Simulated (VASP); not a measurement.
# Li3Pb (Fm-3m) in VASP: a series of runs

The runs below take Li3Pb through single point, with PBEsol.

Program: VASP 6.6.1. These are calculated values, not measurements. Logs are shortened: lines on timing, memory, paths and dates and some standing lists are left out, and cuts for length are marked.

**1. The cell of the first run**

The structure is cubic, space group Fm-3m (No. 225). Conventional cell: a = 6.687 Å, b = 6.687 Å, c = 6.687 Å, α = 90.00°, β = 90.00°, γ = 90.00°. Within 3.8 Å of Li (site symmetry m-3m) lie 8 Li at 2.90 Å and 6 Pb at 3.34 Å. Li (site symmetry -43m) has 10 Li at 2.90 to 3.34 Å and 4 Pb at 2.90 Å within 3.8 Å. Pb (site symmetry m-3m) has 14 Li at 2.90 to 3.34 Å within 3.8 Å.

**2. Single point, PBEsol**

File INCAR:

```
SYSTEM = Li3Pb
PREC = Accurate
ENCUT = 520
EDIFF = 1E-6
ISMEAR = 1
SIGMA = 0.25
LREAL = .FALSE.
LASPH = .TRUE.
NELM = 80
ALGO = Normal
ISIF = 2
LWAVE = .FALSE.
LCHARG = .TRUE.
GGA = PS
LELF = .TRUE.
LVHAR = .TRUE.
NBANDS = 20
```

File KPOINTS:

```
Automatic mesh
0
G
  6 6 6
  0 0 0
```

File POSCAR:

```
Li3Pb
1.0
    0.0000000000      3.3435000000      3.3435000000
    3.3435000000      0.0000000000      3.3435000000
    3.3435000000      3.3435000000      0.0000000000
Li Pb
3 1
Direct
    0.5000000000      0.5000000000      0.5000000000
    0.2500000000      0.2500000000      0.2500000000
    0.7500000000      0.7500000000      0.7500000000
    0.0000000000      0.0000000000      0.0000000000
```

Potentials or basis: VASP PAW PBE potentials, release 64 (Li_sv, Pb_d).

Run with:

```console
$ cat potpaw_PBE.64/Li_sv/POTCAR potpaw_PBE.64/Pb_d/POTCAR > POTCAR
$ mpirun -np 1 vasp_std > vasp.out
```

OUTCAR:

```text
SYSTEM = Li3Pb
   PREC = Accurate
   ENCUT = 520
   EDIFF = 1E-6
   ISMEAR = 1
   LREAL = .FALSE.
   LASPH = .TRUE.
   NELM = 80
   ISIF = 2
   GGA = PS

 ion  position               nearest neighbor table
   1  0.500  0.500  0.500-   4 3.34   4 3.34   4 3.34   4 3.34   4 3.34   4 3.34
   2  0.250  0.250  0.250-   4 2.90   4 2.90   4 2.90   4 2.90
   3  0.750  0.750  0.750-   4 2.90   4 2.90   4 2.90   4 2.90
   4  0.000  0.000  0.000-   3 2.90   3 2.90   3 2.90   2 2.90   3 2.90   2 2.90   2 2.90   2 2.90
                             1 3.34   1 3.34   1 3.34   1 3.34   1 3.34   1 3.34

  LATTYP: Found a face centered cubic cell.
 ALAT       =     6.6870000000

  Lattice vectors:

 A1 = (   0.0000000000,   3.3435000000,   3.3435000000)
 A2 = (   3.3435000000,   0.0000000000,   3.3435000000)
 A3 = (   3.3435000000,   3.3435000000,   0.0000000000)

Analysis of symmetry for initial positions (statically):
=====================================================================
 Subroutine PRICEL returns:
 Original cell was already a primitive cell.

 Routine SETGRP: Setting up the symmetry group for a
 face centered cubic supercell.

 Subroutine GETGRP returns: Found 48 space group operations
 (whereof 48 operations were pure point group operations)
 out of a pool of 48 trial point group operations.

The static configuration has the point symmetry O_h .

Analysis of symmetry for dynamics (positions and initial velocities):
=====================================================================
 Subroutine PRICEL returns:
 Original cell was already a primitive cell.

 Routine SETGRP: Setting up the symmetry group for a
 face centered cubic supercell.

 Subroutine GETGRP returns: Found 48 space group operations
 (whereof 48 operations were pure point group operations)
 out of a pool of 48 trial point group operations.

The dynamic configuration has the point symmetry O_h .

 Subroutine INISYM returns: Found 48 space group operations
 (whereof 48 operations are pure point group operations),
 and found     1 'primitive' translations

----------------------------------------------------------------------------------------

                                     Primitive cell

  volume of cell :      74.7539

  direct lattice vectors                    reciprocal lattice vectors
     0.000000000  3.343500000  3.343500000    -0.149543891  0.149543891  0.149543891
[... 80 lines left out ...]
   NELM   =     80;   NELMIN=  2; NELMDL= -5     # of ELM steps
   EDIFF  = 0.1E-05   stopping-criterion for ELM
   LREAL  =      F    real-space projection
   EDIFFG = 0.1E-04   stopping-criterion for IOM
   NSW    =      0    number of steps for IOM
   IBRION =     -1    ionic relax: 0-MD 1-quasi-New 2-CG
   NFREE  =      0    steps in history (QN), initial steepest desc. (CG)
   ISIF   =      2    stress and relaxation
   ISYM   =      2    0-nonsym 1-usesym 2-fastsym
   POTIM  = 0.5000    time-step for ionic-motion
   TEBEG  =    0.0;   TEEND  =   0.0 temperature during run
   PSTRESS=    0.0 pullay stress
   NELECT =      23.0000    total number of electrons
   NUPDOWN=      -1.0000    fix difference up-down
   EMIN   =  10.00;   EMAX   =-10.00  energy-range for DOS
   EFERMI =   0.00;   METHOD = LEGACY
   ISMEAR =     1;   SIGMA  =   0.25  broadening in eV -4-tet -1-fermi 0-gaus
   EFERMI_NEDOS =   21; number of points for ismear=-14 and -15
   IALGO  =     38    algorithm
   IMIX   =      4    mixing-type and parameters
     AMIX     =   0.40;   BMIX     =  1.00
     AMIX_MAG =   1.60;   BMIX_MAG =  1.00
  volume/ion in A,a.u.               =      18.69       126.12
  Fermi-wavevector in a.u.,A,eV,Ry     =   1.105196  2.088518 16.618959  1.221459
  Thomas-Fermi vector in A             =   2.241680
   LORBIT       =      0    0 simple, 1 ext, 2 COOP (PROOUT), +10 PAW based schemes
   GGA     = PS    functional components
   LHFCALC =     F    Hartree Fock is set to
   AEXX    =    0.0000 exact exchange contribution
   IVDW    =     0    specifies the selected vdW correction
   LEPSILON=     F    determine dielectric tensor
   LRPA    =     F    only Hartree local field effects (RPA)
 non-spin polarized calculation
 Methfessel and Paxton  Order N= 1 SIGMA  =   0.25
  energy-cutoff  :      520.00
  volume of cell :       74.75
 maximum number of plane-waves:      2044
   NGX = 17   NGY = 17   NGZ = 17

 number of electron      23.0000033 magnetization

 Free energy of the ion-electron system (eV)
  ---------------------------------------------------
  ext. energy  EPLUGINS =         0.00000000
  ---------------------------------------------------
  free energy    TOTEN  =       -11.28150020 eV

  energy without entropy =      -11.27877701  energy(sigma->0) =      -11.28059247

 E-fermi :   3.3949     XC(G=0):  -8.7965

 val. band max:        3.2639620375   @ k =   0.1667   0.1667   0.0000
 cond. band min:       3.4020560719   @ k =   0.3333   0.1667   0.0000
 fundamental gap:      0.1380940344
 Fermi energy:         3.3949438052

 k-point     1 :       0.0000    0.0000    0.0000
  band No.  band energies     occupation
      1     -42.3256      2.00000
      2     -41.8410      2.00000
      3     -41.8337      2.00000
      4     -12.6932      2.00000
      5     -12.6932      2.00000
      6     -12.6932      2.00000
[... 357 lines left out ...]
     19      12.6829      0.00000
     20      13.3890      0.00000

------------------------ aborting loop because EDIFF is reached ----------------------------------------

  FORCE on cell =-STRESS in cart. coord.  units (eV):
  Direction    XX          YY          ZZ          XY          YZ          ZX
  --------------------------------------------------------------------------------------
  -------------------------------------------------------------------------------------
  Total       -0.3969364     -0.3969364     -0.3969364     -0.0000000      0.0000000     -0.0000000
  in kB       -8.5074133     -8.5074133     -8.5074133     -0.0000000      0.0000000     -0.0000000
  external PRESSURE =      -8.5074133 kB  Pullay stress =       0.0000000 kB

 VOLUME and BASIS-vectors are now :
 -----------------------------------------------------------------------------
  energy-cutoff  :      520.00
  volume of cell :       74.75
      direct lattice vectors                 reciprocal lattice vectors
     0.000000000  3.343500000  3.343500000    -0.149543891  0.149543891  0.149543891
     3.343500000  0.000000000  3.343500000     0.149543891 -0.149543891  0.149543891
     3.343500000  3.343500000  0.000000000     0.149543891  0.149543891 -0.149543891

 POSITION                                       TOTAL-FORCE (eV/Angst)
 -----------------------------------------------------------------------------------
      3.34350      3.34350      3.34350        -0.000000      0.000000     -0.000000
      1.67175      1.67175      1.67175         0.000000      0.000000      0.000000
      5.01525      5.01525      5.01525        -0.000000     -0.000000      0.000000
      0.00000      0.00000      0.00000        -0.000000      0.000000     -0.000000
 -----------------------------------------------------------------------------------
    total drift:                               -0.000000      0.000000      0.000000

  FREE ENERGIE OF THE ION-ELECTRON SYSTEM (eV)
  ---------------------------------------------------
  free  energy   TOTEN  =       -11.2815001961 eV

  energy  without entropy=      -11.2787770119  energy(sigma->0) =      -11.28059247
```

stdout:

```text
POSCAR found type information on POSCAR LiPb
 POSCAR found :  2 types and       4 ions
 scaLAPACK will be used
 -----------------------------------------------------------------------------
|                                                                             |
|                                                                             |
|     You enforced a specific xc type in the INCAR file but a different       |
|     I HOPE YOU KNOW WHAT YOU ARE DOING!                                     |
|                                                                             |
 -----------------------------------------------------------------------------

 LDA part: xc-table for (Slater+PW92), standard interpolation
 POSCAR, INCAR and KPOINTS ok, starting setup
 FFT: planning ... GRIDC
 FFT: planning ... GRID_SOFT
 FFT: planning ... GRID
 WAVECAR not read
 entering main loop
```

It took 10 s on 1 thread of Intel Xeon 6975P-C (Granite Rapids), shared host; peak memory 0.2 GiB.

Results:

```
Free energy            : -11.2815 eV
Band gap on the k mesh : zero (an odd number of electrons rules out a gap without spin polarisation)
```

Levels at points of the mesh, in eV from the Fermi level:
| k point | band 9 | band 10 | band 11 | band 12 | band 13 | band 14 |
| --- | --- | --- | --- | --- | --- | --- |
| (0.00, 0.00, 0.00) | -8.75 | 1.39 | 1.39 | 1.39 | 2.44 | 3.61 |
| (0.50, 0.00, 0.00) | -8.06 | -3.02 | 0.59 | 0.59 | 2.70 | 2.78 |
| (0.50, 0.50, 0.00) | -7.80 | -2.51 | -1.21 | -1.21 | 1.20 | 3.62 |

Caveat: the cutoff is under 1.25 times the usual one of these potentials, so pressure, stress and relaxed cells hold a basis-set (Pulay) error; the PAW data sets were made with another functional, which shifts forces and pressure a little; spin-orbit coupling is left out, which moves the levels of the heavy elements.

**3. Single point, PBEsol**

File INCAR:

```
SYSTEM = Li3Pb
PREC     = Accurate       ! precision mode
ENCUT    = 520            ! plane-wave cutoff, eV
EDIFF    = 1E-6           ! SCF threshold, eV
ISMEAR   = 1              ! smearing method
SIGMA    = 0.15           ! smearing width, eV
LREAL    = .False.        ! projectors in reciprocal space
LASPH    = .True.         ! aspherical terms in the spheres
NELM     = 60             ! most SCF steps
ALGO     = Normal         ! electronic algorithm
ISIF     = 2              ! what is computed and relaxed
LWAVE    = .False.        ! write WAVECAR
LCHARG   = .False.        ! write CHGCAR
GGA      = PS             ! functional
NBANDS   = 20             ! bands
```

File KPOINTS:

```
Automatic mesh
0
Gamma
  6 6 6
  0 0 0
```

POSCAR is that of step 2.

Potentials or basis: VASP PAW PBE potentials, release 64 (Li_sv, Pb_d).

Run with:

```console
$ cat potpaw_PBE.64/Li_sv/POTCAR potpaw_PBE.64/Pb_d/POTCAR > POTCAR
$ mpirun -np 1 vasp_std > vasp.out
```

OUTCAR:

```text
SYSTEM = Li3Pb
   PREC = Accurate
   ENCUT = 520
   EDIFF = 1E-6
   ISMEAR = 1
   LREAL = .False.
   LASPH = .True.
   NELM = 60
   ISIF = 2
   GGA = PS

 ion  position               nearest neighbor table
   1  0.500  0.500  0.500-   4 3.34   4 3.34   4 3.34   4 3.34   4 3.34   4 3.34
   2  0.250  0.250  0.250-   4 2.90   4 2.90   4 2.90   4 2.90
   3  0.750  0.750  0.750-   4 2.90   4 2.90   4 2.90   4 2.90
   4  0.000  0.000  0.000-   3 2.90   3 2.90   3 2.90   2 2.90   3 2.90   2 2.90   2 2.90   2 2.90
                             1 3.34   1 3.34   1 3.34   1 3.34   1 3.34   1 3.34

  LATTYP: Found a face centered cubic cell.
 ALAT       =     6.6870000000
[... 556 lines left out ...]
  -------------------------------------------------------------------------------------
  Total       -0.4115434     -0.4115434     -0.4115434      0.0000000     -0.0000000      0.0000000
  in kB       -8.8204816     -8.8204816     -8.8204816      0.0000000     -0.0000000      0.0000000
  external PRESSURE =      -8.8204816 kB  Pullay stress =       0.0000000 kB

 VOLUME and BASIS-vectors are now :
 -----------------------------------------------------------------------------
  energy-cutoff  :      520.00
  volume of cell :       74.75
      direct lattice vectors                 reciprocal lattice vectors
     0.000000000  3.343500000  3.343500000    -0.149543891  0.149543891  0.149543891
     3.343500000  0.000000000  3.343500000     0.149543891 -0.149543891  0.149543891
     3.343500000  3.343500000  0.000000000     0.149543891  0.149543891 -0.149543891

 POSITION                                       TOTAL-FORCE (eV/Angst)
 -----------------------------------------------------------------------------------
      3.34350      3.34350      3.34350        -0.000000      0.000000     -0.000000
      1.67175      1.67175      1.67175         0.000000     -0.000000     -0.000000
      5.01525      5.01525      5.01525        -0.000000      0.000000      0.000000
      0.00000      0.00000      0.00000        -0.000000      0.000000     -0.000000
 -----------------------------------------------------------------------------------
    total drift:                               -0.000000      0.000000      0.000000

  FREE ENERGIE OF THE ION-ELECTRON SYSTEM (eV)
  ---------------------------------------------------
  free  energy   TOTEN  =       -11.2798175299 eV

  energy  without entropy=      -11.2778575425  energy(sigma->0) =      -11.27916420
```

OSZICAR:

```text
N       E                     dE             d eps       ncg     rms          rms(c)
DAV:   1     0.189567248897E+03    0.18957E+03   -0.10412E+04   640   0.121E+03
DAV:   2     0.873324016392E+01   -0.18083E+03   -0.17530E+03   656   0.341E+02
DAV:   3    -0.980420681405E+01   -0.18537E+02   -0.18386E+02  1228   0.877E+01
DAV:   4    -0.112712505967E+02   -0.14670E+01   -0.14553E+01   908   0.234E+01
DAV:   5    -0.113887836773E+02   -0.11753E+00   -0.11750E+00  1076   0.542E+00    0.194E+00
DAV:   6    -0.113035104371E+02    0.85273E-01   -0.14468E-01   880   0.464E+00    0.954E-01
DAV:   7    -0.112815319632E+02    0.21978E-01   -0.43678E-02   948   0.225E+00    0.247E-01
DAV:   8    -0.112797932303E+02    0.17387E-02   -0.81200E-03  1204   0.617E-01    0.727E-02
DAV:   9    -0.112798163584E+02   -0.23128E-04   -0.42524E-04   848   0.122E-01    0.331E-02
DAV:  10    -0.112798168692E+02   -0.51073E-06   -0.43771E-05  1056   0.501E-02    0.474E-03
DAV:  11    -0.112798175299E+02   -0.66077E-06   -0.21456E-06   736   0.994E-03
   1 F= -.11279818E+02 E0= -.11279164E+02  d E =-.195999E-02
```

Run time: 9.5 s. Hardware: 1 thread of Intel Xeon 6975P-C (Granite Rapids), shared host; peak memory 0.2 GiB.

Results:

* Free energy: -11.2798 eV
* Band gap on the k mesh: zero (an odd number of electrons rules out a gap without spin polarisation)

Levels at points of the mesh, in eV from the Fermi level:
```
           k point  band 7  band 8  band 9  band 10  band 11  band 12  band 13  band 14  band 15  band 16
(0.00, 0.00, 0.00)  -16.02  -16.02   -8.72     1.41     1.41     1.41     2.47     3.64     3.64     3.64
(0.50, 0.00, 0.00)  -16.02  -16.02   -8.03    -3.00     0.61     0.61     2.72     2.81     2.81     6.06
(0.50, 0.50, 0.00)  -16.03  -16.01   -7.77    -2.48    -1.19    -1.19     1.22     3.64     7.87     7.87
```

Caveat: the cutoff is under 1.25 times the usual one of these potentials, so pressure, stress and relaxed cells hold a basis-set (Pulay) error; the PAW data sets were made with another functional, which shifts forces and pressure a little; spin-orbit coupling is left out, which moves the levels of the heavy elements.
